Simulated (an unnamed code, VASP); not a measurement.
# SiO2 in two plane-wave programs, part 2 of 3

Wanted: the spread between two codes on one cell, functional and k mesh. The cell is taken from a series of runs on this material, whose earlier steps may have relaxed, scaled, displaced or heated it; both programs get it as it stands.

VASP 6.6.1 and the unnamed code.

So far: The starting structure; VASP: zone-centre phonons, PBE.

## 2. VASP: zone-centre phonons, PBE (continued)

Level of this step: PBE; plane waves and PAW (O, Si) (VASP).

Parts of OUTCAR (step 2):

```text
ion  position               nearest neighbor table
   1  0.694  0.694  0.000-   5 1.77   5 1.77   6 1.82
   2  0.194  0.806  0.500-   6 1.77   6 1.77   5 1.82
   3  0.306  0.306  0.000-   5 1.77   5 1.77   6 1.82
   4  0.806  0.194  0.500-   6 1.77   6 1.77   5 1.82
   5  0.500  0.500  0.500-   1 1.77   3 1.77   1 1.77   3 1.77   2 1.82   4 1.82
   6  0.000  0.000  0.000-   2 1.77   4 1.77   2 1.77   4 1.77   3 1.82   1 1.82

  LATTYP: Found a simple tetragonal cell.
 ALAT       =     4.2005245897
 C/A-ratio  =     0.6381594890

 Subroutine GETGRP returns: Found 16 space group operations
 (whereof  8 operations were pure point group operations)

The static configuration has the point symmetry D_2h.
 The point group associated with its full space group is D_4h.

 Found     75 irreducible k-points:

   k-points           NKPTS =     75   k-points in BZ     NKDIM =     75   number of bands    NBANDS=     22

   dimension x,y,z NGX =    36 NGY =   36 NGZ =   24
   dimension x,y,z NGXF=    72 NGYF=   72 NGZF=   48

   ENCUT  =  600.0 eV  44.10 Ry    6.64 a.u.   8.39  8.39  5.35*2*pi/ulx,y,z

   NELECT =      32.0000    total number of electrons

 k-points in reciprocal lattice and weights: Automatic mesh
   0.00000000  0.00000000  0.00000000       0.002
   0.12500000  0.00000000  0.00000000       0.008
   0.25000000  0.00000000  0.00000000       0.008
   0.37500000  0.00000000  0.00000000       0.008
   0.50000000  0.00000000  0.00000000       0.004
   0.12500000  0.12500000  0.00000000       0.008
   0.25000000  0.12500000  0.00000000       0.016
   0.37500000  0.12500000  0.00000000       0.016
   0.50000000  0.12500000  0.00000000       0.008
[...]
0.50000000  0.37500000  0.50000000       0.008
   0.50000000  0.50000000  0.50000000       0.002

[...]
2     0.38951     3.81208     0.00000
    3     0.00000     0.00000     4.05333

 Eigenvectors and eigenvalues of the dynamical matrix
 ----------------------------------------------------

   1 f  =   27.916026 THz   175.401564 2PiTHz  931.178393 cm-1   115.451355 meV
             X         Y         Z           dx          dy          dz
      2.914896  2.914896  0.000000    -0.353553   -0.353553   -0.000000
      0.814633  3.385891  1.340302     0.353553   -0.353553    0.000000
      1.285629  1.285629  0.000000     0.353553    0.353553    0.000000
      3.385891  0.814633  1.340302    -0.353553    0.353553    0.000000
      2.100262  2.100262  1.340302     0.000000   -0.000000    0.000000
      0.000000  0.000000  0.000000     0.000000   -0.000000   -0.000000

   2 f  =   24.321991 THz   152.819574 2PiTHz  811.294279 cm-1   100.587625 meV
             X         Y         Z           dx          dy          dz
      2.914896  2.914896  0.000000     0.202897    0.349751   -0.000000
      0.814633  3.385891  1.340302     0.086034   -0.297592    0.000000
      1.285629  1.285629  0.000000     0.202897    0.349751    0.000000
      3.385891  0.814633  1.340302     0.086034   -0.297592    0.000000
      2.100262  2.100262  1.340302    -0.295806   -0.469944   -0.000000
      0.000000  0.000000  0.000000    -0.140345    0.391207   -0.000000

   3 f  =   24.321991 THz   152.819574 2PiTHz  811.294279 cm-1   100.587625 meV
             X         Y         Z           dx          dy          dz
      2.914896  2.914896  0.000000     0.297592    0.086034   -0.000000
      0.814633  3.385891  1.340302    -0.349751    0.202897   -0.000000
      1.285629  1.285629  0.000000     0.297592    0.086034    0.000000
      3.385891  0.814633  1.340302    -0.349751    0.202897   -0.000000
      2.100262  2.100262  1.340302    -0.391207   -0.140345    0.000000
      0.000000  0.000000  0.000000     0.469944   -0.295806   -0.000000

   4 f  =   22.335201 THz   140.336210 2PiTHz  745.022126 cm-1    92.370929 meV
             X         Y         Z           dx          dy          dz
      2.914896  2.914896  0.000000     0.000000    0.000000    0.451175
      0.814633  3.385891  1.340302    -0.000000    0.000000   -0.451175
      1.285629  1.285629  0.000000     0.000000    0.000000    0.451175
      3.385891  0.814633  1.340302    -0.000000   -0.000000   -0.451175
      2.100262  2.100262  1.340302    -0.000000   -0.000000   -0.304766
      0.000000  0.000000  0.000000    -0.000000   -0.000000    0.304766

   5 f  =   22.136186 THz   139.085756 2PiTHz  738.383673 cm-1    91.547867 meV
             X         Y         Z           dx          dy          dz
      2.914896  2.914896  0.000000     0.353553    0.353553   -0.000000
      0.814633  3.385891  1.340302     0.353553   -0.353553    0.000000
      1.285629  1.285629  0.000000    -0.353553   -0.353553    0.000000
      3.385891  0.814633  1.340302    -0.353553    0.353553   -0.000000
      2.100262  2.100262  1.340302    -0.000000    0.000000   -0.000000
      0.000000  0.000000  0.000000    -0.000000    0.000000    0.000000

   6 f  =   19.359526 THz   121.639489 2PiTHz  645.764275 cm-1    80.064530 meV
             X         Y         Z           dx          dy          dz
      2.914896  2.914896  0.000000     0.000000   -0.000000    0.341739
      0.814633  3.385891  1.340302    -0.000000    0.000000    0.341739
      1.285629  1.285629  0.000000     0.000000   -0.000000    0.341739
      3.385891  0.814633  1.340302    -0.000000    0.000000    0.341739
      2.100262  2.100262  1.340302     0.000000   -0.000000   -0.516168
      0.000000  0.000000  0.000000    -0.000000   -0.000000   -0.516168

   7 f  =   17.582217 THz   110.472328 2PiTHz  586.479634 cm-1    72.714175 meV
             X         Y         Z           dx          dy          dz
      2.914896  2.914896  0.000000    -0.353553    0.353553    0.000000
      0.814633  3.385891  1.340302     0.353553    0.353553    0.000000
      1.285629  1.285629  0.000000     0.353553   -0.353553   -0.000000
      3.385891  0.814633  1.340302    -0.353553   -0.353553   -0.000000
      2.100262  2.100262  1.340302    -0.000000    0.000000   -0.000000
      0.000000  0.000000  0.000000     0.000000   -0.000000   -0.000000

   8 f  =   17.209775 THz   108.132207 2PiTHz  574.056313 cm-1    71.173880 meV
             X         Y         Z           dx          dy          dz
      2.914896  2.914896  0.000000    -0.000000   -0.000000   -0.705370
      0.814633  3.385891  1.340302     0.000000    0.000000    0.049525
      1.285629  1.285629  0.000000    -0.000000   -0.000000    0.705370
      3.385891  0.814633  1.340302     0.000000    0.000000   -0.049525
      2.100262  2.100262  1.340302    -0.000000   -0.000000    0.000000
      0.000000  0.000000  0.000000     0.000000    0.000000    0.000000

   9 f  =   17.209775 THz   108.132207 2PiTHz  574.056313 cm-1    71.173880 meV
             X         Y         Z           dx          dy          dz
      2.914896  2.914896  0.000000     0.000000   -0.000000    0.049525
      0.814633  3.385891  1.340302    -0.000000   -0.000000    0.705370
      1.285629  1.285629  0.000000    -0.000000    0.000000   -0.049525
      3.385891  0.814633  1.340302     0.000000    0.000000   -0.705370
      2.100262  2.100262  1.340302    -0.000000    0.000000    0.000000
      0.000000  0.000000  0.000000     0.000000    0.000000    0.000000

  10 f  =   16.878089 THz   106.048161 2PiTHz  562.992447 cm-1    69.802136 meV
             X         Y         Z           dx          dy          dz
      2.914896  2.914896  0.000000    -0.202826   -0.289065    0.000000
      0.814633  3.385891  1.340302     0.154241    0.257314   -0.000000
      1.285629  1.285629  0.000000    -0.202826   -0.289065   -0.000000
      3.385891  0.814633  1.340302     0.154241    0.257314    0.000000
      2.100262  2.100262  1.340302    -0.254512   -0.421628   -0.000000
      0.000000  0.000000  0.000000     0.327920    0.469601   -0.000000

  11 f  =   16.878089 THz   106.048161 2PiTHz  562.992447 cm-1    69.802136 meV
             X         Y         Z           dx          dy          dz
      2.914896  2.914896  0.000000     0.257314   -0.154241   -0.000000
      0.814633  3.385891  1.340302    -0.289065    0.202826    0.000000
      1.285629  1.285629  0.000000     0.257314   -0.154241    0.000000
      3.385891  0.814633  1.340302    -0.289065    0.202826   -0.000000
      2.100262  2.100262  1.340302     0.469601   -0.327920    0.000000
      0.000000  0.000000  0.000000    -0.421628    0.254512    0.000000

  12 f  =   13.474577 THz    84.663263 2PiTHz  449.463503 cm-1    55.726347 meV
             X         Y         Z           dx          dy          dz
      2.914896  2.914896  0.000000     0.347739   -0.352473   -0.000000
      0.814633  3.385891  1.340302     0.074634   -0.094257    0.000000
      1.285629  1.285629  0.000000     0.347739   -0.352473    0.000000
      3.385891  0.814633  1.340302     0.074634   -0.094257    0.000000
      2.100262  2.100262  1.340302    -0.434021    0.446112   -0.000000
      0.000000  0.000000  0.000000    -0.203395    0.228061    0.000000

  13 f  =   13.474577 THz    84.663263 2PiTHz  449.463503 cm-1    55.726347 meV
             X         Y         Z           dx          dy          dz
      2.914896  2.914896  0.000000    -0.094257   -0.074634    0.000000
      0.814633  3.385891  1.340302    -0.352473   -0.347739   -0.000000
      1.285629  1.285629  0.000000    -0.094257   -0.074634    0.000000
      3.385891  0.814633  1.340302    -0.352473   -0.347739    0.000000
      2.100262  2.100262  1.340302     0.228061    0.203395   -0.000000
      0.000000  0.000000  0.000000     0.446112    0.434021   -0.000000
    [... 43 further lines ...]
      2.100262  2.100262  1.340302     0.000000   -0.000000   -0.483292
      0.000000  0.000000  0.000000     0.000000   -0.000000   -0.483292

 MACROSCOPIC STATIC DIELECTRIC TENSOR IONIC CONTRIBUTION
 ------------------------------------------------------
           8.344394     0.000000     0.000000
           0.000000     8.344394     0.000000
           0.000000     0.000000     5.479855
 ------------------------------------------------------

 ELASTIC MODULI CONTR FROM IONIC RELAXATION (kBar)
 Direction    XX          YY          ZZ          XY          YZ          ZX
 --------------------------------------------------------------------------------
 XX        -953.5117    164.5038    -26.7423      0.0000      0.0000      0.0000
 YY         164.5038   -953.5117    -26.7423      0.0000     -0.0000     -0.0000
 ZZ         -26.7423    -26.7423     -1.8128      0.0000     -0.0000      0.0000
 XY           0.0000      0.0000      0.0000    -21.7051      0.0000      0.0000
 YZ           0.0000     -0.0000     -0.0000      0.0000    -44.6463     -0.0000
 ZX           0.0000     -0.0000      0.0000      0.0000     -0.0000    -62.5334
 --------------------------------------------------------------------------------

 PIEZOELECTRIC TENSOR IONIC CONTR  for field in x, y, z        (C/m^2)
          XX          YY          ZZ          XY          YZ          ZX
  --------------------------------------------------------------------------------
  x     0.00000    -0.00000     0.00000     0.00000     0.00000     0.00000
  y    -0.00000     0.00000    -0.00000    -0.00000    -0.00000     0.00000
  z     0.00000    -0.00000    -0.00000     0.00000    -0.00000    -0.00000
```

[end of part 2 of 3]

[Lines on the potential files, build, host, timing and source positions are cut from VASP's logs without a mark.]

[Logs are printed without paths, hosts, clocks, repeated set-up lines and the standing remarks that a program may print on its own settings, such as how far it seeks lower states.]

[Hosts, paths, dates, database ids (printed as entryN), source tags and the programs' standing remarks are cut or masked in the printed files.]

[VASP runs that did not converge can be left out without a line of their own.]
